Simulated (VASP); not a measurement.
Here is a VASP 6.6.1 calculation.

INCAR

```
  PREC = Accurate
  ENCUT = 520
  EDIFF = 1E-6
  ISMEAR = 0
  SIGMA = 0.15
  LREAL = F
  LASPH = T
  NELM = 100
  ALGO = Normal
  ISIF = 2
  LWAVE = F
  LCHARG = F
  GGA = PE
  IVDW = 12
  NBANDS = 8
```

The input KPOINTS:

```
Automatic mesh
0
Gamma
  22 22 22
```

POSCAR

```
Si
1.0
   -1.6269149300      1.6269149300      1.3203298500
    1.6269149300     -1.6269149300      1.3203298500
    1.6269149300      1.6269149300     -1.3203298500
Si
1
Direct
    0.0000000000      0.0000000000      0.0000000000
```

Potentials or basis: VASP PAW PBE potentials, release 64 (Si).

The run is started by

```bash
$ cat potpaw_PBE.64/Si/POTCAR > POTCAR
$ mpirun -np 1 vasp_std > vasp.out
```

Q: Predict the pressure.

A: -1.8 GPa.

Q: Estimate the dispersion energy per atom.

A: -0.444 eV.

Q: Estimate the band gap on the k mesh.

A: Zero (bands 2 and 3 overlap by 13.47 eV).

Stress tensor (GPa, compression positive):
```
-1.71  0.00  0.00
 0.00 -1.71  0.00
 0.00  0.00 -2.11
```

Timing: the PBE+D3(BJ) single point behind this took 1.7 min of wall time on one MPI rank of AMD EPYC 7R13. The host was shared with other jobs, which can slow a run.
